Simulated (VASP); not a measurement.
# Sr (P6/mmm) in VASP: single point with PBEsol

Aim: the single point of Sr with PBEsol.

Everything below comes from runs of VASP 6.6.1. Logs are shortened: lines on timing, memory, paths and dates and some standing lists are left out, and cuts for length are marked.

### Step 1. The cell of the first run

It takes space group P6/mmm (No. 191, hexagonal). The conventional cell has a = 10.983 Å, b = 10.983 Å, c = 4.480 Å, α = 90.00°, β = 90.00°, γ = 120.00°. Sr (site symmetry 6/mmm) has 2 Sr at 4.48 Å within 5.9 Å.

This isn't the form of Sr at room conditions, which is fcc.

### Step 2. Single point, PBEsol

File INCAR:

```
SYSTEM = Sr
PREC = Accurate ; ENCUT = 520
EDIFF = 1E-6 ; ISMEAR = 0
SIGMA = 0.01 ; LREAL = .False.
LASPH = .True. ; NELM = 80
ALGO = Normal ; ISIF = 2
LWAVE = .False. ; LCHARG = .False.
GGA = PS ; NBANDS = 11
```

File KPOINTS:

```
Automatic mesh
0
Gamma
  6 6 8
  0 0 0
```

File POSCAR:

```
Sr
1.0
   10.9825239224      0.0000000000      0.0000000000
   -5.4912619612      9.5111447145      0.0000000000
    0.0000000000      0.0000000000      4.4798150468
Sr
1
Direct
    0.0000000000      0.0000000000      0.0000000000
```

Potentials or basis: VASP PAW PBE potentials, release 64 (Sr_sv).

Command:

```sh
> cat potpaw_PBE.64/Sr_sv/POTCAR > POTCAR
> mpirun -np 1 vasp_std > vasp.out
```

OUTCAR:

```text
SYSTEM = Sr
   PREC = Accurate
   ENCUT = 520
   EDIFF = 1E-6
   ISMEAR = 0
   LREAL = .False.
   LASPH = .True.
   NELM = 80
   ISIF = 2
   GGA = PS

 ion  position               nearest neighbor table
   1  0.000  0.000  0.000-

  LATTYP: Found a hexagonal cell.
 ALAT       =    10.9825239224
 C/A-ratio  =     0.4079039644

  Lattice vectors:

 A1 = (  10.9825239224,   0.0000000000,   0.0000000000)
 A2 = (  -5.4912619612,   9.5111447145,   0.0000000000)
 A3 = (   0.0000000000,   0.0000000000,   4.4798150468)

Analysis of symmetry for initial positions (statically):
=====================================================================
 Subroutine PRICEL returns:
 Original cell was already a primitive cell.

 Routine SETGRP: Setting up the symmetry group for a
 hexagonal supercell.

 Subroutine GETGRP returns: Found 24 space group operations
 (whereof 24 operations were pure point group operations)
 out of a pool of 24 trial point group operations.

The static configuration has the point symmetry D_6h.

Analysis of symmetry for dynamics (positions and initial velocities):
=====================================================================
 Subroutine PRICEL returns:
 Original cell was already a primitive cell.

 Routine SETGRP: Setting up the symmetry group for a
 hexagonal supercell.

 Subroutine GETGRP returns: Found 24 space group operations
 (whereof 24 operations were pure point group operations)
 out of a pool of 24 trial point group operations.

The dynamic configuration has the point symmetry D_6h.

 Subroutine INISYM returns: Found 24 space group operations
 (whereof 24 operations are pure point group operations),
 and found     1 'primitive' translations

----------------------------------------------------------------------------------------

                                     Primitive cell

  volume of cell :     467.9452

  direct lattice vectors                    reciprocal lattice vectors
    10.982523922  0.000000000  0.000000000     0.091053751  0.052569908  0.000000000
    -5.491261961  9.511144715  0.000000000     0.000000000  0.105139815  0.000000000
     0.000000000  0.000000000  4.479815047     0.000000000  0.000000000  0.223223501

  length of vectors
    10.982523922 10.982523922  4.479815047     0.105139815  0.105139815  0.223223501

  position of ions in fractional coordinates (direct lattice)
     0.000000000  0.000000000  0.000000000

  ion indices of the primitive-cell ions
   primitive index   ion index
                 1           1

----------------------------------------------------------------------------------------

 KPOINTS: Automatic mesh

Automatic generation of k-mesh.
 Grid dimensions read from file:
 generate k-points for:    6    6    8

 Generating k-lattice:

  Cartesian coordinates                     Fractional coordinates (reciprocal lattice)
     0.015175625  0.008761651  0.000000000     0.166666667  0.000000000  0.000000000
     0.000000000  0.017523303  0.000000000     0.000000000  0.166666667  0.000000000
     0.000000000  0.000000000  0.027902938     0.000000000  0.000000000  0.125000000

  Length of vectors
     0.017523303  0.017523303  0.027902938

  Shift w.r.t. Gamma in fractional coordinates (k-lattice)
     0.000000000  0.000000000  0.000000000

 Subroutine IBZKPT returns following result:
 ===========================================

 Found     35 irreducible k-points:

 Following reciprocal coordinates:
            Coordinates               Weight
  0.000000  0.000000  0.000000      1.000000
  0.166667  0.000000  0.000000      6.000000
  0.333333  0.000000  0.000000      6.000000
  0.500000  0.000000  0.000000      3.000000
  0.166667  0.166667  0.000000      6.000000
  0.333333  0.166667  0.000000     12.000000
[... 16 lines left out ...]
  0.166667  0.000000  0.375000     12.000000
  0.333333  0.000000  0.375000     12.000000
 [... further k-points ...]
   k-points           NKPTS =     35   k-points in BZ     NKDIM =     35   number of bands    NBANDS=     11
   number of dos      NEDOS =    301   number of ions     NIONS =      1
   total plane-waves  NPLWV = 254016
   dimension x,y,z NGX =    84 NGY =   84 NGZ =   36
   dimension x,y,z NGXF=   168 NGYF=  168 NGZF=   72
   ions per type =               1
   NGX,Y,Z   is equivalent  to a cutoff of  12.72, 12.72, 13.36 a.u.
   NGXF,Y,Z  is equivalent  to a cutoff of  25.43, 25.43, 26.72 a.u.
 SYSTEM =  Sr
   PREC   = accura    normal or accurate (medium, high low for compatibility)
   ISTART =      0    job   : 0-new  1-cont  2-samecut
   ICHARG =      2    charge: 1-file 2-atom 10-const
   ISPIN  =      1    spin polarized calculation?
   LNONCOLLINEAR =      F non collinear calculations
   LSORBIT =      F    spin-orbit coupling
   LASPH  =      T    aspherical Exc in radial PAW
   ENCUT  =  520.0 eV  38.22 Ry    6.18 a.u.  20.42 20.42  8.33*2*pi/ulx,y,z
   NELM   =     80;   NELMIN=  2; NELMDL= -5     # of ELM steps
   EDIFF  = 0.1E-05   stopping-criterion for ELM
   LREAL  =      F    real-space projection
   EDIFFG = 0.1E-04   stopping-criterion for IOM
   NSW    =      0    number of steps for IOM
   IBRION =     -1    ionic relax: 0-MD 1-quasi-New 2-CG
   NFREE  =      0    steps in history (QN), initial steepest desc. (CG)
   ISIF   =      2    stress and relaxation
   ISYM   =      2    0-nonsym 1-usesym 2-fastsym
   POTIM  = 0.5000    time-step for ionic-motion
   TEBEG  =    0.0;   TEEND  =   0.0 temperature during run
   PSTRESS=    0.0 pullay stress
   NELECT =      10.0000    total number of electrons
   NUPDOWN=      -1.0000    fix difference up-down
   EMIN   =  10.00;   EMAX   =-10.00  energy-range for DOS
   EFERMI =   0.00;   METHOD = LEGACY
   ISMEAR =     0;   SIGMA  =   0.01  broadening in eV -4-tet -1-fermi 0-gaus
   EFERMI_NEDOS =   21; number of points for ismear=-14 and -15
   IALGO  =     38    algorithm
   IMIX   =      4    mixing-type and parameters
     AMIX     =   0.40;   BMIX     =  1.00
     AMIX_MAG =   1.60;   BMIX_MAG =  1.00
  volume/ion in A,a.u.               =     467.95      3157.85
  Fermi-wavevector in a.u.,A,eV,Ry     =   0.454300  0.858503  2.808091  0.206389
  Thomas-Fermi vector in A             =   1.437227
   LORBIT       =      0    0 simple, 1 ext, 2 COOP (PROOUT), +10 PAW based schemes
   GGA     = PS    functional components
   LHFCALC =     F    Hartree Fock is set to
   AEXX    =    0.0000 exact exchange contribution
   IVDW    =     0    specifies the selected vdW correction
   LEPSILON=     F    determine dielectric tensor
   LRPA    =     F    only Hartree local field effects (RPA)
 non-spin polarized calculation
 Gauss-broadening in eV      SIGMA  =   0.01
  energy-cutoff  :      520.00
  volume of cell :      467.95
 maximum number of plane-waves:     12626
 NGX is ok and might be reduce to    84
   NGX = 41   NGY = 41   NGZ = 17

 number of electron      10.0000000 magnetization

 Free energy of the ion-electron system (eV)
  ---------------------------------------------------
  ext. energy  EPLUGINS =         0.00000000
  ---------------------------------------------------
  free energy    TOTEN  =        -0.30297819 eV

  energy without entropy =       -0.30297819  energy(sigma->0) =       -0.30297819

 E-fermi :  -1.5842     XC(G=0):  -2.1537

 val. band max:       -1.7269056735   @ k =   0.3333   0.3333   0.5000
 cond. band min:      -1.3791362903   @ k =   0.0000   0.0000   0.5000
 fundamental gap:      0.3477693832
 Fermi energy:        -1.5841520160

 k-point     1 :       0.0000    0.0000    0.0000
  band No.  band energies     occupation
      1     -39.8970      2.00000
      2     -21.8795      2.00000
      3     -21.8795      2.00000
      4     -21.7403      2.00000
      5      -3.7102      2.00000
      6      -1.0936      0.00000
      7      -1.0562      0.00000
      8      -1.0562      0.00000
      9      -0.7131      0.00000
     10      -0.7131      0.00000
     11       0.4460      0.00000

 k-point     2 :       0.1667    0.0000    0.0000
  band No.  band energies     occupation
      1     -39.8970      2.00000
      2     -21.8795      2.00000
      3     -21.8795      2.00000
      4     -21.7403      2.00000
      5      -3.7083      2.00000
      6      -1.1395      0.00000
      7      -1.0673      0.00000
      8      -1.0408      0.00000
      9      -0.7151      0.00000
     10      -0.7001      0.00000
     11       0.5356      0.00000

 k-point     3 :       0.3333    0.0000    0.0000
  band No.  band energies     occupation
      1     -39.8970      2.00000
      2     -21.8795      2.00000
      3     -21.8795      2.00000
      4     -21.7403      2.00000
      5      -3.7045      2.00000
      6      -1.2028      0.00000
      7      -1.0872      0.00000
      8      -1.0335      0.00000
      9      -0.7204      0.00000
     10      -0.6764      0.00000
     11       0.5467      0.00000

 k-point     4 :       0.5000    0.0000    0.0000
  band No.  band energies     occupation
      1     -39.8970      2.00000
      2     -21.8795      2.00000
      3     -21.8795      2.00000
      4     -21.7403      2.00000
      5      -3.7026      2.00000
      6      -1.2298      0.00000
      7      -1.0964      0.00000
      8      -1.0325      0.00000
      9      -0.7235      0.00000
     10      -0.6654      0.00000
     11       0.5467      0.00000
[... 239 lines left out ...]
 k-point    22 :       0.0000    0.0000    0.3750
  band No.  band energies     occupation
      1     -39.8952      2.00000
      2     -21.8751      2.00000
      3     -21.8751      2.00000
      4     -21.7888      2.00000
      5      -2.3908      2.00000
      6      -1.1241      0.00000
      7      -1.1241      0.00000
      8      -0.8937      0.00000
      9      -0.2991      0.00000
     10      -0.2991      0.00000
     11       0.5613      0.00000

 k-point    23 :       0.1667    0.0000    0.3750
  band No.  band energies     occupation
      1     -39.8952      2.00000
      2     -21.8751      2.00000
      3     -21.8751      2.00000
      4     -21.7888      2.00000
      5      -2.3878      2.00000
      6      -1.1300      0.00000
      7      -1.1255      0.00000
      8      -0.8916      0.00000
      9      -0.2999      0.00000
     10      -0.2947      0.00000
     11       0.5158      0.00000

 k-point    24 :       0.3333    0.0000    0.3750
  band No.  band energies     occupation
      1     -39.8952      2.00000
      2     -21.8751      2.00000
      3     -21.8751      2.00000
      4     -21.7888      2.00000
      5      -2.3819      2.00000
      6      -1.1418      0.00000
      7      -1.1282      0.00000
      8      -0.8873      0.00000
      9      -0.3015      0.00000
     10      -0.2858      0.00000
     11       0.3904      0.00000

 [... further k-points ...]

------------------------ aborting loop because EDIFF is reached ----------------------------------------

  FORCE on cell =-STRESS in cart. coord.  units (eV):
  Direction    XX          YY          ZZ          XY          YZ          ZX
  --------------------------------------------------------------------------------------
  -------------------------------------------------------------------------------------
  Total       -0.0049136     -0.0049136      0.0200224      0.0000000      0.0000000      0.0000000
  in kB       -0.0168236     -0.0168236      0.0685539      0.0000000      0.0000000      0.0000000
  external PRESSURE =       0.0116356 kB  Pullay stress =       0.0000000 kB

 VOLUME and BASIS-vectors are now :
 -----------------------------------------------------------------------------
  energy-cutoff  :      520.00
  volume of cell :      467.95
      direct lattice vectors                 reciprocal lattice vectors
    10.982523922  0.000000000  0.000000000     0.091053751  0.052569908  0.000000000
    -5.491261961  9.511144715  0.000000000     0.000000000  0.105139815  0.000000000
     0.000000000  0.000000000  4.479815047     0.000000000  0.000000000  0.223223501

 POSITION                                       TOTAL-FORCE (eV/Angst)
 -----------------------------------------------------------------------------------
      0.00000      0.00000      0.00000         0.000000      0.000000      0.000000
 -----------------------------------------------------------------------------------
    total drift:                               -0.000000     -0.000000      0.000000

  FREE ENERGIE OF THE ION-ELECTRON SYSTEM (eV)
  ---------------------------------------------------
  free  energy   TOTEN  =        -0.3029781869 eV

  energy  without entropy=       -0.3029781869  energy(sigma->0) =       -0.30297819
```

Wall time 2 min (1 thread of Intel Xeon 6975P-C (Granite Rapids), shared host); peak memory 0.65 GiB.

Results:

```
Free energy            : -0.3030 eV
Pressure               : 0.0 GPa
Band gap on the k mesh : 0.35 eV (least direct gap 0.36 eV)
```

Levels at points of the mesh, in eV from the valence-band top:
```
           k point  band 2  band 3  band 4  band 5  band 6  band 7  band 8  band 9
(0.00, 0.00, 0.00)  -20.15  -20.15  -20.01   -1.98    0.63    0.67    0.67    1.01
(0.50, 0.00, 0.00)  -20.15  -20.15  -20.01   -1.98    0.50    0.63    0.69    1.00
(0.00, 0.00, 0.50)  -20.15  -20.15  -20.07   -0.01    0.35    0.57    0.57    1.51
(0.50, 0.00, 0.50)  -20.15  -20.15  -20.07    0.00    0.36    0.56    0.57    1.51
```

Caveat: the PAW data sets were made with another functional, which shifts forces and pressure a little. A k mesh can miss the band edges.
